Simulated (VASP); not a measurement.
A run of VASP 6.6.1:

The input INCAR:

```
SYSTEM = CdAu
PREC = Accurate
ENCUT = 600
EDIFF = 1E-6
ISMEAR = 1
SIGMA = 0.1
LREAL = .FALSE.
LASPH = .TRUE.
NELM = 100
ALGO = Fast
ISIF = 3
LWAVE = .FALSE.
LCHARG = .FALSE.
GGA = PE
IBRION = 2
NSW = 100
EDIFFG = -0.005
```

File KPOINTS:

```
Automatic mesh
0
G
  12 12 12
  0 0 0
```

Contents of POSCAR:

```
CdAu
1.0
    3.3200000000      0.0000000000      0.0000000000
    0.0000000000      3.3200000000      0.0000000000
    0.0000000000      0.0000000000      3.3200000000
Cd Au
1 1
Direct
    0.5000000000      0.5000000000      0.5000000000
    0.0000000000      0.0000000000      0.0000000000
```

Potentials or basis: VASP PAW PBE potentials, release 64 (Cd, Au).

The run is started by

```console
$ cat potpaw_PBE.64/Cd/POTCAR potpaw_PBE.64/Au/POTCAR > POTCAR
$ mpirun -np 1 vasp_std > vasp.out
```

Hardware: 1 thread of AMD EPYC 7R13 Processor (Zen 3), with other jobs on the host.

Question: How long does it take, and how much memory?

Answer: Wall time 84 s on 1 thread of AMD EPYC 7R13 Processor (Zen 3), on a shared host, peak memory 0.18 GiB. Counts: scf iterations 32, k points 84, ion steps 3.
